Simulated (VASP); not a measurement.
System: GaP, space group Imm2.

Symmetry: Imm2, No. 44, orthorhombic system. Conventional cell: a = 3.890 Å, b = 3.890 Å, c = 5.501 Å, α = 90.00°, β = 90.00°, γ = 90.00°. Ga has 4 P at 2.38 to 2.39 Å nearest. P has 4 Ga at 2.38 to 2.39 Å nearest. Farther neighbours are not listed.

```cif
data_structure
_symmetry_space_group_name_H-M 'P 1'
_symmetry_Int_Tables_number 1
_cell_length_a 3.8899
_cell_length_b 3.8899
_cell_length_c 3.8899
_cell_angle_alpha 60.000
_cell_angle_beta 60.000
_cell_angle_gamma 60.000
_cell_volume 41.62
loop_
_atom_site_label
_atom_site_type_symbol
_atom_site_fract_x
_atom_site_fract_y
_atom_site_fract_z
_atom_site_occupancy
Ga1 Ga 0.00060 0.00060 0.99940 1
P2 P 0.74864 0.74864 0.75136 1
```

Computed with VASP 6.6.1: PBE, displaced atoms; plane waves and PAW (Ga_d, P). Run with mode (cm-1) 345.4, amplitude -0.05, PAW datasets (Ga_d, P), PAW release PBE 64, 11×11×11 k-mesh, ENCUT 400 eV, ISMEAR 0, SIGMA 0.01 eV.

Q: Give the Born effective charge at this level of theory.

Neutrality makes the Born charges add up to zero. The most electronegative element, P, alone carries negative charge. Mean Born effective charge: Ga1 2.22, P2 -2.22 e.

Born effective charge (e), principal values of the symmetric part by kind of site:

```csv
atom,atoms with these values,low,middle,high,mean
Ga1,1,2.21,2.22,2.22,2.22
P2,1,-2.22,-2.22,-2.21,-2.22
```

In full for Ga1:

```
2.22 0.01 0.00
0.01 2.22 0.00
0.00 0.00 2.22
```

Cost of the run (VASP, dielectric response, PBE, GaP, 2 atoms, k-mesh 11×11×11, cutoff 400 eV): 13 min of wall time on 2 MPI ranks of AMD EPYC 7R43 (Zen 3), shared host.

[Lines on the potential files, build, host, timing and source positions are cut from VASP's logs without a mark.]

[Logs are printed without paths, hosts, clocks, repeated set-up lines and the standing remarks that a program may print on its own settings, such as how far it seeks lower states.]

[Hosts, paths, dates, database ids (printed as entryN), source tags and the programs' standing remarks are cut or masked in the printed files.]
